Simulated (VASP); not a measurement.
# YSi2Os2 (I4/mmm) in VASP: single point with r2SCAN

Aim: the single point of YSi2Os2 with r2SCAN.

All numbers are computed with VASP 6.6.1; they aren't measurements. Logs are shortened: lines on timing, memory, paths and dates and some standing lists are left out, and cuts for length are marked.

### 1 The cell of the first run

The structure is tetragonal, space group I4/mmm (No. 139). Conventional cell: a = 4.169 Å, b = 4.169 Å, c = 9.606 Å, α = 90.00°, β = 90.00°, γ = 90.00°. Within 4.2 Å of Y (site symmetry 4/mmm) lie 8 Os at 3.18 Å and 10 Si at 3.20 to 3.55 Å and 4 Y at 4.17 Å. Os (site symmetry -4m2) has 4 Si at 2.38 Å and 4 Os at 2.95 Å and 4 Y at 3.18 Å within 3.2 Å. Within 3.3 Å of Si (site symmetry 4mm) lie 4 Os at 2.38 Å and 1 Si at 2.50 Å and 4 Y at 3.20 Å.

### 2 Single point, r2SCAN

POSCAR

```
YSi2Os2
1.0
    0.0000000000      4.1685830340      0.0000000000
    4.1685830340      0.0000000000      0.0000000000
    2.0842915170      2.0842915170     -4.8028644520
Y Os Si
1 2 2
Direct
    0.0000000000      0.0000000000      0.0000000000
    0.7500000000      0.2500000000      0.5000000000
    0.2500000000      0.7500000000      0.5000000000
    0.3699886645      0.3699886645      0.2600226710
    0.6300113355      0.6300113355      0.7399773290
```

INCAR.step1

```
PREC = Accurate
ENCUT = 520
ISMEAR = -1
SIGMA = 0.1
LREAL = F
LASPH = T
NELM = 60
NBANDS = 26
GGA = PE
ALGO = Normal
EDIFF = 1E-4
LWAVE = T
LCHARG = F
```

INCAR.step2

```
PREC = Accurate
ENCUT = 520
EDIFF = 1E-6
ISMEAR = -1
SIGMA = 0.1
LREAL = F
LASPH = T
NELM = 60
ALGO = Normal
ISIF = 2
LWAVE = F
LCHARG = T
METAGGA = R2SCAN
LMIXTAU = T
LELF = T
LVHAR = T
NBANDS = 26
ISTART = 1
```

KPOINTS

```
Automatic mesh
0
Gamma
  7 7 7
```

Potentials or basis: VASP PAW PBE potentials, release 64 (Y_sv, Os, Si).

Launch:

```sh
$ cat potpaw_PBE.64/Y_sv/POTCAR potpaw_PBE.64/Os/POTCAR potpaw_PBE.64/Si/POTCAR > POTCAR
$ cp INCAR.step1 INCAR
$ mpirun -np 1 vasp_std > vasp.out
$ cp INCAR.step2 INCAR
$ mpirun -np 1 vasp_std > vasp.out
```

OUTCAR:

```text
PREC = Accurate
   ENCUT = 520
   EDIFF = 1E-6
   ISMEAR = -1
   LREAL = F
   LASPH = T
   NELM = 60
   ISIF = 2
   METAGGA = R2SCAN
   ISTART = 1

 ion  position               nearest neighbor table
   1  0.000  0.000  0.000-   2 3.18   3 3.18   2 3.18   3 3.18   2 3.18   3 3.18   2 3.18   3 3.18
                             5 3.20   5 3.20   5 3.20   5 3.20   4 3.20   4 3.20   4 3.20   4 3.20
   2  0.750  0.250  0.500-   4 2.38   4 2.38   5 2.38   5 2.38   3 2.95   3 2.95   3 2.95   3 2.95
                             1 3.18   1 3.18   1 3.18   1 3.18
   3  0.250  0.750  0.500-   4 2.38   4 2.38   5 2.38   5 2.38   2 2.95   2 2.95   2 2.95   2 2.95
                             1 3.18   1 3.18   1 3.18   1 3.18
   4  0.370  0.370  0.260-   2 2.38   3 2.38   3 2.38   2 2.38   5 2.50   1 3.20   1 3.20   1 3.20
                             1 3.20   1 3.55
   5  0.630  0.630  0.740-   3 2.38   2 2.38   2 2.38   3 2.38   4 2.50   1 3.20   1 3.20   1 3.20
                             1 3.20   1 3.55

  LATTYP: Found a body centered tetragonal cell.
 ALAT       =     4.1685830340
 C/A-ratio  =     2.3043151175

  Lattice vectors:

 A1 = (  -2.0842915170,   2.0842915170,   4.8028644520)
 A2 = (   2.0842915170,  -2.0842915170,   4.8028644520)
 A3 = (   2.0842915170,   2.0842915170,  -4.8028644520)

Analysis of symmetry for initial positions (statically):
=====================================================================
 Subroutine PRICEL returns:
 Original cell was already a primitive cell.

 Routine SETGRP: Setting up the symmetry group for a
 body centered tetragonal supercell.

 Subroutine GETGRP returns: Found 16 space group operations
 (whereof 16 operations were pure point group operations)
 out of a pool of 16 trial point group operations.

The static configuration has the point symmetry D_4h.

Analysis of symmetry for dynamics (positions and initial velocities):
=====================================================================
 Subroutine PRICEL returns:
 Original cell was already a primitive cell.

 Routine SETGRP: Setting up the symmetry group for a
 body centered tetragonal supercell.

 Subroutine GETGRP returns: Found 16 space group operations
 (whereof 16 operations were pure point group operations)
 out of a pool of 16 trial point group operations.

The dynamic configuration has the point symmetry D_4h.

 Subroutine INISYM returns: Found 16 space group operations
 (whereof 16 operations are pure point group operations),
 and found     1 'primitive' translations

----------------------------------------------------------------------------------------

                                     Primitive cell

  volume of cell :      83.4598

  direct lattice vectors                    reciprocal lattice vectors
     0.000000000  4.168583034  0.000000000     0.000000000  0.239889668  0.104104541
     4.168583034  0.000000000  0.000000000     0.239889668  0.000000000  0.104104541
     2.084291517  2.084291517 -4.802864452     0.000000000  0.000000000 -0.208209082

  length of vectors
     4.168583034  4.168583034  5.635250589     0.261504892  0.261504892  0.208209082

  position of ions in fractional coordinates (direct lattice)
     0.000000000  0.000000000  0.000000000
     0.750000000  0.250000000  0.500000000
     0.250000000  0.750000000  0.500000000
     0.369988664  0.369988664  0.260022671
     0.630011336  0.630011336  0.739977329

  ion indices of the primitive-cell ions
   primitive index   ion index
                 1           1
                 2           2
                 3           3
                 4           4
                 5           5

----------------------------------------------------------------------------------------

 KPOINTS: Automatic mesh

Automatic generation of k-mesh.
 Grid dimensions read from file:
 generate k-points for:    7    7    7

 Generating k-lattice:

  Cartesian coordinates                     Fractional coordinates (reciprocal lattice)
     0.000000000  0.034269953  0.014872077     0.142857143  0.000000000 -0.000000000
     0.034269953  0.000000000  0.014872077     0.000000000  0.142857143 -0.000000000
     0.000000000  0.000000000 -0.029744155     0.000000000  0.000000000  0.142857143

  Length of vectors
     0.037357842  0.037357842  0.029744155

  Shift w.r.t. Gamma in fractional coordinates (k-lattice)
     0.000000000  0.000000000  0.000000000

 Subroutine IBZKPT returns following result:
 ===========================================

 Found     40 irreducible k-points:

 Following reciprocal coordinates:
            Coordinates               Weight
  0.000000  0.000000  0.000000      1.000000
  0.142857  0.000000  0.000000      8.000000
  0.285714  0.000000  0.000000      8.000000
  0.428571  0.000000  0.000000      8.000000
  0.142857  0.142857  0.000000      8.000000
  0.285714  0.142857  0.000000     16.000000
[... 16 lines left out ...]
  0.285714  0.285714  0.142857      8.000000
  0.428571  0.285714  0.142857     16.000000
 [... further k-points ...]
   k-points           NKPTS =     40   k-points in BZ     NKDIM =     40   number of bands    NBANDS=     26
   number of dos      NEDOS =    301   number of ions     NIONS =      5
   total plane-waves  NPLWV =  43008
   dimension x,y,z NGX =    32 NGY =   32 NGZ =   42
   dimension x,y,z NGXF=    64 NGYF=   64 NGZF=   84
   ions per type =               1   2   2
   NGX,Y,Z   is equivalent  to a cutoff of  12.76, 12.76, 12.39 a.u.
   NGXF,Y,Z  is equivalent  to a cutoff of  25.52, 25.52, 24.78 a.u.
 SYSTEM =  unknown system
   PREC   = accura    normal or accurate (medium, high low for compatibility)
   ISTART =      1    job   : 0-new  1-cont  2-samecut
   ICHARG =      0    charge: 1-file 2-atom 10-const
   ISPIN  =      1    spin polarized calculation?
   LNONCOLLINEAR =      F non collinear calculations
   LSORBIT =      F    spin-orbit coupling
   LASPH  =      T    aspherical Exc in radial PAW
   ENCUT  =  520.0 eV  38.22 Ry    6.18 a.u.   7.75  7.75 10.48*2*pi/ulx,y,z
   NELM   =     60;   NELMIN=  2; NELMDL=  0     # of ELM steps
   EDIFF  = 0.1E-05   stopping-criterion for ELM
   LREAL  =      F    real-space projection
   EDIFFG = 0.1E-04   stopping-criterion for IOM
   NSW    =      0    number of steps for IOM
   IBRION =     -1    ionic relax: 0-MD 1-quasi-New 2-CG
   NFREE  =      0    steps in history (QN), initial steepest desc. (CG)
   ISIF   =      2    stress and relaxation
   ISYM   =      2    0-nonsym 1-usesym 2-fastsym
   POTIM  = 0.5000    time-step for ionic-motion
   TEBEG  =    0.0;   TEEND  =   0.0 temperature during run
   PSTRESS=    0.0 pullay stress
   NELECT =      35.0000    total number of electrons
   NUPDOWN=      -1.0000    fix difference up-down
   EMIN   =  10.00;   EMAX   =-10.00  energy-range for DOS
   EFERMI =   0.00;   METHOD = LEGACY
   ISMEAR =    -1;   SIGMA  =   0.10  broadening in eV -4-tet -1-fermi 0-gaus
   EFERMI_NEDOS =   21; number of points for ismear=-14 and -15
   IALGO  =     38    algorithm
   IMIX   =      4    mixing-type and parameters
     AMIX     =   0.40;   BMIX     =  1.00
     AMIX_MAG =   1.60;   BMIX_MAG =  1.00
  volume/ion in A,a.u.               =      16.69       112.64
  Fermi-wavevector in a.u.,A,eV,Ry     =   1.225383  2.315638 20.430004  1.501563
  Thomas-Fermi vector in A             =   2.360423
   LORBIT       =      0    0 simple, 1 ext, 2 COOP (PROOUT), +10 PAW based schemes
   METAGGA = R2SCAN    functional components
   LHFCALC =     F    Hartree Fock is set to
   AEXX    =    0.0000 exact exchange contribution
   IVDW    =     0    specifies the selected vdW correction
   LEPSILON=     F    determine dielectric tensor
   LRPA    =     F    only Hartree local field effects (RPA)
 non-spin polarized calculation
  energy-cutoff  :      520.00
  volume of cell :       83.46
 maximum number of plane-waves:      2264
   NGX = 15   NGY = 15   NGZ = 21

 number of electron      35.0000001 magnetization

 Free energy of the ion-electron system (eV)
  ---------------------------------------------------
  ext. energy  EPLUGINS =         0.00000000
  ---------------------------------------------------
  free energy    TOTEN  =      -147.89132472 eV

  energy without entropy =     -147.80981510  energy(sigma->0) =     -147.85056991

 E-fermi :   7.3103     XC(G=0): -12.6169

 val. band max:        7.2666770312   @ k =  -0.1429   0.0000   0.2857
 cond. band min:       7.3132580188   @ k =   0.1429   0.1429   0.0000
 fundamental gap:      0.0465809876
 Fermi energy:         7.3103163696

 k-point     1 :       0.0000    0.0000    0.0000
  band No.  band energies     occupation
      1     -36.6072      2.00000
      2     -15.9771      2.00000
      3     -15.9771      2.00000
      4     -15.8932      2.00000
      5      -4.4565      2.00000
      6      -0.9537      2.00000
[... 18 lines left out ...]
     25      12.7277      0.00000
     26      12.9258      0.00000

 k-point     2 :       0.1429    0.0000    0.0000
  band No.  band energies     occupation
      1     -36.6064      2.00000
      2     -15.9941      2.00000
      3     -15.9750      2.00000
      4     -15.8935      2.00000
      5      -4.2146      2.00000
      6      -0.9509      2.00000
[... 18 lines left out ...]
     25      12.8286      0.00000
     26      13.3874      0.00000

 k-point     3 :       0.2857    0.0000    0.0000
  band No.  band energies     occupation
      1     -36.6048      2.00000
      2     -16.0315      2.00000
      3     -15.9702      2.00000
      4     -15.8938      2.00000
      5      -3.5618      2.00000
      6      -1.0228      2.00000
[... 572 lines left out ...]
 k-point    23 :       0.2857    0.2857    0.1429
  band No.  band energies     occupation
      1     -36.6027      2.00000
      2     -16.0267      2.00000
      3     -16.0173      2.00000
      4     -15.8888      2.00000
      5      -3.0029      2.00000
      6      -0.6750      2.00000
[... 18 lines left out ...]
     25      12.9776      0.00000
     26      13.1350      0.00000

 k-point    24 :       0.4286    0.2857    0.1429
  band No.  band energies     occupation
      1     -36.6015      2.00000
      2     -16.0501      2.00000
      3     -16.0163      2.00000
      4     -15.8876      2.00000
      5      -2.4997      2.00000
      6      -0.7719      2.00000
[... 18 lines left out ...]
     25      13.2012      0.00000
     26      13.4388      0.00000

 [... further k-points ...]
[... 5 lines left out ...]
  --------------------------------------------------------------------------------------
  -------------------------------------------------------------------------------------
  Total        0.3987207      0.3987207      0.0909158      0.0000000     -0.0000000      0.0000000
  in kB        7.6542406      7.6542406      1.7453102      0.0000000     -0.0000000      0.0000000
  external PRESSURE =       5.6845972 kB  Pullay stress =       0.0000000 kB

 VOLUME and BASIS-vectors are now :
 -----------------------------------------------------------------------------
  energy-cutoff  :      520.00
  volume of cell :       83.46
      direct lattice vectors                 reciprocal lattice vectors
     0.000000000  4.168583034  0.000000000     0.000000000  0.239889668  0.104104541
     4.168583034  0.000000000  0.000000000     0.239889668  0.000000000  0.104104541
     2.084291517  2.084291517 -4.802864452     0.000000000  0.000000000 -0.208209082

 POSITION                                       TOTAL-FORCE (eV/Angst)
 -----------------------------------------------------------------------------------
      0.00000      0.00000      0.00000        -0.000000     -0.000000     -0.000000
      2.08429      4.16858     -2.40143        -0.000000      0.000000     -0.000000
      4.16858      2.08429     -2.40143         0.000000     -0.000000     -0.000000
      2.08429      2.08429     -1.24885        -0.000000     -0.000000      0.084876
      4.16858      4.16858     -3.55401        -0.000000     -0.000000     -0.084876
 -----------------------------------------------------------------------------------
    total drift:                               -0.000000     -0.000000     -0.000000

  FREE ENERGIE OF THE ION-ELECTRON SYSTEM (eV)
  ---------------------------------------------------
  free  energy   TOTEN  =      -147.8913247190 eV

  energy  without entropy=     -147.8098150997  energy(sigma->0) =     -147.85056991
```

Wall time 4.1 min (1 thread of AMD EPYC 7R13 (Zen 3), shared host); peak memory 0.25 GiB.

Results:

* Free energy: -147.8913 eV
* Pressure: 0.6 GPa
* Largest force: 0.085 eV/Å
* Band gap on the k mesh: zero (an odd number of electrons rules out a gap without spin polarisation)

Forces in eV/Å, atoms in the order of the input:
```
Y    0.000  0.000  0.000
Os   0.000  0.000  0.000
Os   0.000  0.000  0.000
Si   0.000  0.000  0.085
Si   0.000  0.000 -0.085
```

Stress tensor (GPa, compression positive):
```
0.77 0.00 0.00
0.00 0.77 0.00
0.00 0.00 0.17
```

Caveat: the PAW data sets were made with another functional, which shifts forces and pressure a little; spin-orbit coupling is left out, which moves the levels of the heavy elements.
